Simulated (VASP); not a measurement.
# LaAs (P4/mmm) in VASP: further runs

One crystal, LaAs, is run at these levels: PBE; tasks: RPA correlation energy, equation of state.

Everything below comes from runs of VASP 6.6.1. Logs are shortened: lines on timing, memory, paths and dates and some standing lists are left out, and cuts for length are marked.

## Step 1: The undisturbed crystal

Symmetry: P4/mmm, No. 123, tetragonal system. The conventional cell has a = 3.901 Å, b = 3.901 Å, c = 3.389 Å, α = 90.00°, β = 90.00°, γ = 90.00°. La (site symmetry 4/mmm) has 8 As at 3.24 Å and 2 La at 3.39 Å as nearest neighbours. As (site symmetry 4/mmm) has 8 La at 3.24 Å and 2 As at 3.39 Å as nearest neighbours.

The cell comes from a database or a generator and needn't be the stable form of this composition.

## Step 2: RPA correlation energy, PBE (volume scaled by 1.04)

Contents of POSCAR:

```
LaAs
1.0
    3.9525182162      0.0000000000      0.0000000000
    0.0000000000      3.9525182162      0.0000000000
    0.0000000000      0.0000000000      3.4333104954
La As
1 1
Direct
    0.0000000000      0.0000000000      0.0000000000
    0.5000000000      0.5000000000      0.5000000000
```

Contents of INCAR.step1:

```
PREC     = Accurate       # precision mode
ENCUT    = 400            # plane-wave cutoff, eV
EDIFF    = 1E-8           # SCF threshold, eV
ISMEAR   = 0              # smearing method
SIGMA    = 0.05           # smearing width, eV
LREAL    = F              # projectors in reciprocal space
LASPH    = T              # aspherical terms in the spheres
NELM     = 100            # most SCF steps
ALGO     = Normal         # electronic algorithm
LWAVE    = T              # write WAVECAR
LCHARG   = F              # write CHGCAR
GGA      = PE             # functional
```

Contents of INCAR.step2:

```
PREC     = Accurate       # precision mode
ENCUT    = 400            # plane-wave cutoff, eV
EDIFF    = 1E-8           # SCF threshold, eV
ISMEAR   = 0              # smearing method
SIGMA    = 0.05           # smearing width, eV
LREAL    = F              # projectors in reciprocal space
LASPH    = T              # aspherical terms in the spheres
NELM     = 1              # most SCF steps
ALGO     = EIGENVAL       # electronic algorithm
LWAVE    = F              # write WAVECAR
LCHARG   = F              # write CHGCAR
GGA      = PE             # functional
LHFCALC  = T              # exact exchange
AEXX     = 1.0            # exact-exchange fraction
ALDAC    = 0.0          
AGGAC    = 0.0          
ISTART   = 1            
PRECFOCK = Fast
```

Contents of INCAR.step3:

```
PREC     = Accurate       # precision mode
ENCUT    = 400            # plane-wave cutoff, eV
EDIFF    = 1E-8           # SCF threshold, eV
ISMEAR   = 0              # smearing method
SIGMA    = 0.05           # smearing width, eV
LREAL    = F              # projectors in reciprocal space
LASPH    = T              # aspherical terms in the spheres
NELM     = 1              # most SCF steps
ALGO     = Exact          # electronic algorithm
LWAVE    = T              # write WAVECAR
LCHARG   = F              # write CHGCAR
GGA      = PE             # functional
NBANDS   = 1003           # bands
LOPTICS  = T              # frequency-dependent dielectric function
ISTART   = 1
```

Contents of INCAR.step4:

```
PREC     = Accurate       # precision mode
ENCUT    = 400            # plane-wave cutoff, eV
EDIFF    = 1E-8           # SCF threshold, eV
ISMEAR   = 0              # smearing method
SIGMA    = 0.05           # smearing width, eV
LREAL    = F              # projectors in reciprocal space
LASPH    = T              # aspherical terms in the spheres
NELM     = 100            # most SCF steps
ALGO     = ACFDT          # electronic algorithm
LWAVE    = F              # write WAVECAR
LCHARG   = F              # write CHGCAR
GGA      = PE             # functional
NBANDS   = 1003           # bands
ENCUTGW  = 250            # cutoff of the response function
NOMEGA   = 8              # frequency points
ISTART   = 1            
PRECFOCK = Fast
```

Contents of KPOINTS:

```
Automatic mesh
0
Gamma
  3 3 4
```

Potentials or basis: VASP PAW PBE potentials, release 64 (La_GW, As_GW).

Run with:

```
> cat potpaw_PBE.64/La_GW/POTCAR potpaw_PBE.64/As_GW/POTCAR > POTCAR
> cp INCAR.step1 INCAR
> mpirun -np 1 vasp_std > vasp.out
> cp INCAR.step2 INCAR
> mpirun -np 1 vasp_std > vasp.out
> cp INCAR.step3 INCAR
> mpirun -np 1 vasp_std > vasp.out
> cp INCAR.step4 INCAR
> mpirun -np 1 vasp_std > vasp.out
```

OUTCAR:

```text
PREC = Accurate
   ENCUT = 400
   EDIFF = 1E-8
   ISMEAR = 0
   LREAL = F
   LASPH = T
   NELM = 100
   GGA = PE
   ENCUTGW = 250
   ISTART = 1
   PRECFOCK = Fast

 ion  position               nearest neighbor table
   1  0.000  0.000  0.000-
   2  0.500  0.500  0.500-

  LATTYP: Found a simple tetragonal cell.
 ALAT       =     3.9525182162
 C/A-ratio  =     0.8686387532

  Lattice vectors:

 A1 = (   3.9525182162,   0.0000000000,   0.0000000000)
 A2 = (   0.0000000000,   3.9525182162,   0.0000000000)
 A3 = (   0.0000000000,   0.0000000000,   3.4333104954)

Analysis of symmetry for initial positions (statically):
=====================================================================
 Subroutine PRICEL returns:
 Original cell was already a primitive cell.

 Routine SETGRP: Setting up the symmetry group for a
 simple tetragonal supercell.

 Subroutine GETGRP returns: Found 16 space group operations
 (whereof 16 operations were pure point group operations)
 out of a pool of 16 trial point group operations.

The static configuration has the point symmetry D_4h.

Analysis of symmetry for dynamics (positions and initial velocities):
=====================================================================
 Subroutine PRICEL returns:
 Original cell was already a primitive cell.

 Routine SETGRP: Setting up the symmetry group for a
 simple tetragonal supercell.

 Subroutine GETGRP returns: Found 16 space group operations
 (whereof 16 operations were pure point group operations)
 out of a pool of 16 trial point group operations.

The dynamic configuration has the point symmetry D_4h.

 Subroutine INISYM returns: Found 16 space group operations
 (whereof 16 operations are pure point group operations),
 and found     1 'primitive' translations

----------------------------------------------------------------------------------------

                                     Primitive cell

  volume of cell :      53.6366

  direct lattice vectors                    reciprocal lattice vectors
     3.952518216  0.000000000  0.000000000     0.253003262  0.000000000  0.000000000
     0.000000000  3.952518216  0.000000000     0.000000000  0.253003262  0.000000000
     0.000000000  0.000000000  3.433310495     0.000000000  0.000000000  0.291264073

  length of vectors
     3.952518216  3.952518216  3.433310495     0.253003262  0.253003262  0.291264073

  position of ions in fractional coordinates (direct lattice)
     0.000000000  0.000000000  0.000000000
     0.500000000  0.500000000  0.500000000

  ion indices of the primitive-cell ions
   primitive index   ion index
                 1           1
                 2           2

----------------------------------------------------------------------------------------

 KPOINTS: Automatic mesh

Automatic generation of k-mesh.
 Grid dimensions read from file:
 generate k-points for:    3    3    4

 Generating k-lattice:

  Cartesian coordinates                     Fractional coordinates (reciprocal lattice)
     0.084334421  0.000000000  0.000000000     0.333333333  0.000000000  0.000000000
     0.000000000  0.084334421  0.000000000     0.000000000  0.333333333  0.000000000
     0.000000000  0.000000000  0.072816018     0.000000000  0.000000000  0.250000000

  Length of vectors
     0.084334421  0.084334421  0.072816018

  Shift w.r.t. Gamma in fractional coordinates (k-lattice)
     0.000000000  0.000000000  0.000000000

 Subroutine IBZKPT returns following result:
 ===========================================

 Found      9 irreducible k-points:

 Following reciprocal coordinates:
            Coordinates               Weight
  0.000000  0.000000  0.000000      1.000000
  0.333333  0.000000  0.000000      4.000000
  0.333333  0.333333  0.000000      4.000000
  0.000000  0.000000  0.250000      2.000000
  0.333333  0.000000  0.250000      8.000000
  0.333333  0.333333  0.250000      8.000000
  0.000000  0.000000  0.500000      1.000000
  0.333333  0.000000  0.500000      4.000000
  0.333333  0.333333  0.500000      4.000000
   k-points           NKPTS =      9   k-points in BZ     NKDIM =     36   number of bands    NBANDS=   1003
   number of dos      NEDOS =    301   number of ions     NIONS =      2
   total plane-waves  NPLWV =  18816
   dimension x,y,z NGX =    28 NGY =   28 NGZ =   24
   dimension x,y,z NGXF=    56 NGYF=   56 NGZF=   48
   ions per type =               1   1
   NGX,Y,Z   is equivalent  to a cutoff of  11.78, 11.78, 11.62 a.u.
   NGXF,Y,Z  is equivalent  to a cutoff of  23.55, 23.55, 23.24 a.u.
 SYSTEM =  unknown system
   PREC   = accura    normal or accurate (medium, high low for compatibility)
   ISTART =      1    job   : 0-new  1-cont  2-samecut
   ICHARG =      0    charge: 1-file 2-atom 10-const
   ISPIN  =      1    spin polarized calculation?
   LNONCOLLINEAR =      F non collinear calculations
   LSORBIT =      F    spin-orbit coupling
   LASPH  =      T    aspherical Exc in radial PAW
   ENCUT  =  400.0 eV  29.40 Ry    5.42 a.u.   6.45  6.45  5.60*2*pi/ulx,y,z
   NELM   =    100;   NELMIN=  2; NELMDL=  0     # of ELM steps
   EDIFF  = 0.1E-07   stopping-criterion for ELM
   LREAL  =      F    real-space projection
   EDIFFG = 0.1E-06   stopping-criterion for IOM
   NSW    =      0    number of steps for IOM
   IBRION =     -1    ionic relax: 0-MD 1-quasi-New 2-CG
   NFREE  =      0    steps in history (QN), initial steepest desc. (CG)
   ISIF   =      0    stress and relaxation
   ISYM   =      3    0-nonsym 1-usesym 2-fastsym
   POTIM  = 0.5000    time-step for ionic-motion
   TEBEG  =    0.0;   TEEND  =   0.0 temperature during run
   PSTRESS=    0.0 pullay stress
   NELECT =      16.0000    total number of electrons
   NUPDOWN=      -1.0000    fix difference up-down
   EMIN   =  10.00;   EMAX   =-10.00  energy-range for DOS
   EFERMI =   0.00;   METHOD = LEGACY
   ISMEAR =     0;   SIGMA  =   0.05  broadening in eV -4-tet -1-fermi 0-gaus
   EFERMI_NEDOS =   21; number of points for ismear=-14 and -15
   IALGO  =     38    algorithm
   IMIX   =      4    mixing-type and parameters
     AMIX     =   0.40;   BMIX     =  1.00
     AMIX_MAG =   1.60;   BMIX_MAG =  1.00
  volume/ion in A,a.u.               =      26.82       180.98
  Fermi-wavevector in a.u.,A,eV,Ry     =   1.093859  2.067093 16.279735  1.196527
  Thomas-Fermi vector in A             =   2.230152
   LORBIT       =      0    0 simple, 1 ext, 2 COOP (PROOUT), +10 PAW based schemes
   GGA     = PE    functional components
   LHFCALC =     T    Hartree Fock is set to
   PRECFOCK=fast      Normal, Fast or Accurate (Low or Medium for compatibility)
   ENCUT4O =  -1.0   cutoff for four orbital integrals eV
   NKREDX  =     1    reduce k-point grid by
   NKREDY  =     1    reduce k-point grid by
   NKREDZ  =     1    reduce k-point grid by
   AEXX    =    1.0000 exact exchange contribution
   HFSCREEN=    0.0000 screening length (either q_TF or 0.3 A-1)
   HFSCREENC=   0.0000 screening length for correlation (either q_TF or 0.3 A-1)
   ENCUTFOCK=  -1.0 apply spherical cutoff to Coloumb kernel
   IVDW    =     0    specifies the selected vdW correction
   LEPSILON=     F    determine dielectric tensor
   LRPA    =     F    only Hartree local field effects (RPA)
   LRPAFORCE           =     F    calculate RPA forces
   ENCUTGW             = 250.0    cutoff for response function in eV
   ENCUTGWSOFT         = 200.0    soft cutoff for Coulomb kernel in GW response function in eV
   ENCUTLF             =  -1.0    cutoff for local field effects
   NELMGW              =     1    number of iterations in solving QP/BSE equation
   NELMHF              =     1    number of iterations in the inner HF iteration
   NKREDLFX            =     1    NKREDLFY  =   1   NKREDLFZ  =   1
 non-spin polarized calculation
 Gauss-broadening in eV      SIGMA  =   0.05
  energy-cutoff  :      400.00
  volume of cell :       53.64
 maximum number of plane-waves:      1003
 NGX is ok and might be reduce to    28
  NGX = 16; NGY = 16; NGZ = 14
   NGX = 13   NGY = 13   NGZ = 11
 maximum number of plane-waves:       501

      cutoff energy     smooth cutoff   RPA   correlation   Hartree contr. to MP2
---------------------------------------------------------------------------------
            250.000           200.000      -23.6600558536      -42.8052480144
            238.095           190.476      -23.5574080681      -42.6943631089
            226.757           181.406      -23.4488278191      -42.5766475018
            215.959           172.768      -23.3325332986      -42.4501301976
            205.676           164.541      -23.2096324581      -42.3159198900
            195.882           156.705      -23.0802207530      -42.1739993102
            186.554           149.243      -22.9419940738      -42.0217841153
            177.670           142.136      -22.7955740177      -41.8598498881
  linear regression
  converged value                          -24.9460421989      -44.2133623569
```

It took 23 min on 1 thread of AMD EPYC 9R14 (Zen 4), shared host; peak memory 0.81 GiB.

Results:

| Item | Value |
| --- | --- |
| Band gap on the k mesh, mean-field level | none (metal or under the smearing width) |
| RPA correlation energy | -12.473 eV/atom |
| RPA total energy per cell | -43.651 eV |
| RPA correlation energy per cell | -24.946 eV |

Levels at points of the mesh, in eV from the Fermi level:
| k point | band 6 | band 7 | band 8 | band 9 | band 10 | band 11 |
| --- | --- | --- | --- | --- | --- | --- |
| (0.00, 0.00, 0.00) | -0.84 | -0.82 | -0.51 | -0.51 | 0.89 | 1.74 |
| (0.00, 0.00, 0.50) | -4.37 | -1.39 | -1.39 | 0.58 | 1.36 | 1.75 |

Caveat: the k mesh is coarse (spacing up to 0.53 Å⁻¹), so the values aren't converged; the ground state has no gap, which makes the many-body step unreliable. Spin-orbit coupling is left out, which matters for the levels of La.

## Step 3: Equation of state, PBE, 25.01 Å³/atom

Contents of INCAR:

```
SYSTEM = LaAs
PREC = Accurate
ENCUT = 900
EDIFF = 1E-8
ISMEAR = 1
SIGMA = 0.1
LREAL = .FALSE.
LASPH = .TRUE.
NELM = 100
ALGO = Normal
ISIF = 2
LWAVE = .FALSE.
LCHARG = .FALSE.
GGA = PE
ADDGRID = .FALSE.
```

Contents of KPOINTS:

```
regular mesh
0
G
  17 17 19
  0 0 0
```

Contents of POSCAR:

```
LaAs
1.0
    3.8617724370      0.0000000000      0.0000000000
    0.0000000000      3.8617724370      0.0000000000
    0.0000000000      0.0000000000      3.3544851949
La As
1 1
Direct
    0.0000000000      0.0000000000      0.0000000000
    0.5000000000      0.5000000000      0.5000000000
```

Potentials or basis: VASP PAW PBE potentials, release 64 (La, As).

Run with:

```
> cat potpaw_PBE.64/La/POTCAR potpaw_PBE.64/As/POTCAR > POTCAR
> mpirun -np 1 vasp_std > vasp.out
```

Run time: 13 min. Hardware: 1 thread of AMD EPYC 7R13 (Zen 3), shared host; peak memory 0.96 GiB.

The run converged. Its results:

```yaml
Free_energy: -11.9423 eV
Pressure: 2.1 GPa
Band_gap_on_the_k_mesh: none (metal or under the smearing width)
```

## Step 4: Equation of state, PBE, 26.56 Å³/atom

INCAR is that of step 3.

KPOINTS is that of step 3.

Contents of POSCAR:

```
LaAs
1.0
    3.9398090666      0.0000000000      0.0000000000
    0.0000000000      3.9398090666      0.0000000000
    0.0000000000      0.0000000000      3.4222708356
La As
1 1
Direct
    0.0000000000      0.0000000000      0.0000000000
    0.5000000000      0.5000000000      0.5000000000
```

Run with:

```
> cat potpaw_PBE.64/La/POTCAR potpaw_PBE.64/As/POTCAR > POTCAR
> mpirun -np 1 vasp_std > vasp.out
```

It took 16 min on 1 thread of AMD EPYC 7R13 (Zen 3), shared host; peak memory 1 GiB.

Results (log left out):

* Free energy: -11.9424 eV
* Pressure: -1.9 GPa
* Band gap on the k mesh: none (metal or under the smearing width)

## Step 5: Equation of state, PBE, 25.01 Å³/atom

Edit INCAR of step 4 so:

```diff
@@ -2,6 +2,6 @@
 PREC = Accurate
-ENCUT = 900
-EDIFF = 1E-8
+ENCUT = 200
+EDIFF = 1E-6
 ISMEAR = 1
-SIGMA = 0.1
+SIGMA = 0.2
 LREAL = .FALSE.
```

Contents of KPOINTS:

```
regular mesh
0
G
  4 4 5
  0 0 0
```

Contents of POSCAR:

```
LaAs
1.0
    3.8617724370      0.0000000000      0.0000000000
    0.0000000000      3.8617724370      0.0000000000
    0.0000000000      0.0000000000      3.3544851949
La As
1 1
Direct
    0.0000000000      0.0000000000      0.0000000000
    0.5000000000      0.5000000000      0.5000000000
```

Run with:

```
> cat potpaw_PBE.64/La/POTCAR potpaw_PBE.64/As/POTCAR > POTCAR
> mpirun -np 1 vasp_std > vasp.out
```

It took 6 s on 1 thread of AMD EPYC 7R13 (Zen 3), shared host; peak memory 0.09 GiB.

The run converged, but a check on its numbers failed (symmetry, net force, bounds or a known fault of this set-up), so they aren't taken as properties of the crystal.

Caveat: the k mesh is coarse (spacing up to 0.41 Å⁻¹), so the values aren't converged; the cutoff lies under the usual one of these potentials, so the numbers hold a large basis-set error.

## Step 6: Equation of state, PBE, 26.56 Å³/atom

INCAR is that of step 5.

KPOINTS is that of step 5.

Contents of POSCAR:

```
LaAs
1.0
    3.9398090666      0.0000000000      0.0000000000
    0.0000000000      3.9398090666      0.0000000000
    0.0000000000      0.0000000000      3.4222708356
La As
1 1
Direct
    0.0000000000      0.0000000000      0.0000000000
    0.5000000000      0.5000000000      0.5000000000
```

Potentials or basis: VASP PAW PBE potentials, release 64 (La, As).

Run with:

```
> cat potpaw_PBE.64/La/POTCAR potpaw_PBE.64/As/POTCAR > POTCAR
> mpirun -np 1 vasp_std > vasp.out
```

Wall time 6.1 s (1 thread of AMD EPYC 7R13 (Zen 3), shared host); peak memory 0.09 GiB.

The run converged, but a check on its numbers failed (symmetry, net force, bounds or a known fault of this set-up), so they aren't taken as properties of the crystal.

Caveat: the k mesh is coarse (spacing up to 0.40 Å⁻¹), so the values aren't converged; the cutoff lies under the usual one of these potentials, so the numbers hold a large basis-set error.

## Step 7: Equation of state, PBE, 25.01 Å³/atom

Edit INCAR of step 6 so:

```diff
@@ -2,3 +2,3 @@
 PREC = Accurate
-ENCUT = 200
+ENCUT = 300
 EDIFF = 1E-6
```

KPOINTS is that of step 6.

Contents of POSCAR:

```
LaAs
1.0
    3.8617724370      0.0000000000      0.0000000000
    0.0000000000      3.8617724370      0.0000000000
    0.0000000000      0.0000000000      3.3544851949
La As
1 1
Direct
    0.0000000000      0.0000000000      0.0000000000
    0.5000000000      0.5000000000      0.5000000000
```

Run with:

```
> cat potpaw_PBE.64/La/POTCAR potpaw_PBE.64/As/POTCAR > POTCAR
> mpirun -np 1 vasp_std > vasp.out
```

Wall time 9.9 s (1 thread of AMD EPYC 7R13 (Zen 3), shared host); peak memory 0.11 GiB.

These settings aren't checked as converged: the numbers below hold their error.

What came out:

```
Free energy            : -12.0133 eV
Pressure               : 1.8 GPa
Band gap on the k mesh : none (metal or under the smearing width)
```

Caveat: the k mesh is coarse (spacing up to 0.41 Å⁻¹), so the values aren't converged.

## Step 8: Equation of state, PBE, 26.56 Å³/atom

INCAR is that of step 7.

KPOINTS is that of step 7.

Contents of POSCAR:

```
LaAs
1.0
    3.9398090666      0.0000000000      0.0000000000
    0.0000000000      3.9398090666      0.0000000000
    0.0000000000      0.0000000000      3.4222708356
La As
1 1
Direct
    0.0000000000      0.0000000000      0.0000000000
    0.5000000000      0.5000000000      0.5000000000
```

Run with:

```
> cat potpaw_PBE.64/La/POTCAR potpaw_PBE.64/As/POTCAR > POTCAR
> mpirun -np 1 vasp_std > vasp.out
```

Run time: 9.8 s. Hardware: 1 thread of AMD EPYC 7R13 (Zen 3), shared host; peak memory 0.11 GiB.

The run converged, but some of its settings lie outside the range that counts as converged, so its numbers aren't taken as properties of the crystal.

Results:

```yaml
Free_energy: -12.0104 eV
Pressure: -2.3 GPa
Band_gap_on_the_k_mesh: none (metal or under the smearing width)
```

Caveat: the k mesh is coarse (spacing up to 0.40 Å⁻¹), so the values aren't converged.

## Step 9: Equation of state, PBE, 25.01 Å³/atom

Edit INCAR of step 8 so:

```diff
@@ -2,3 +2,3 @@
 PREC = Accurate
-ENCUT = 300
+ENCUT = 350
 EDIFF = 1E-6
```

KPOINTS is that of step 8.

Contents of POSCAR:

```
LaAs
1.0
    3.8617724370      0.0000000000      0.0000000000
    0.0000000000      3.8617724370      0.0000000000
    0.0000000000      0.0000000000      3.3544851949
La As
1 1
Direct
    0.0000000000      0.0000000000      0.0000000000
    0.5000000000      0.5000000000      0.5000000000
```

Potentials or basis: VASP PAW PBE potentials, release 64 (La, As).

Run with:

```
> cat potpaw_PBE.64/La/POTCAR potpaw_PBE.64/As/POTCAR > POTCAR
> mpirun -np 1 vasp_std > vasp.out
```

It took 10 s on 1 thread of AMD EPYC 7R13 (Zen 3), shared host; peak memory 0.11 GiB.

These settings aren't checked as converged: the numbers below hold their error.

What came out:

```yaml
Free_energy: -12.0161 eV
Pressure: 1.9 GPa
Band_gap_on_the_k_mesh: none (metal or under the smearing width)
```

Caveat: the k mesh is coarse (spacing up to 0.41 Å⁻¹), so the values aren't converged.

(Continued in part 2 of 7.)
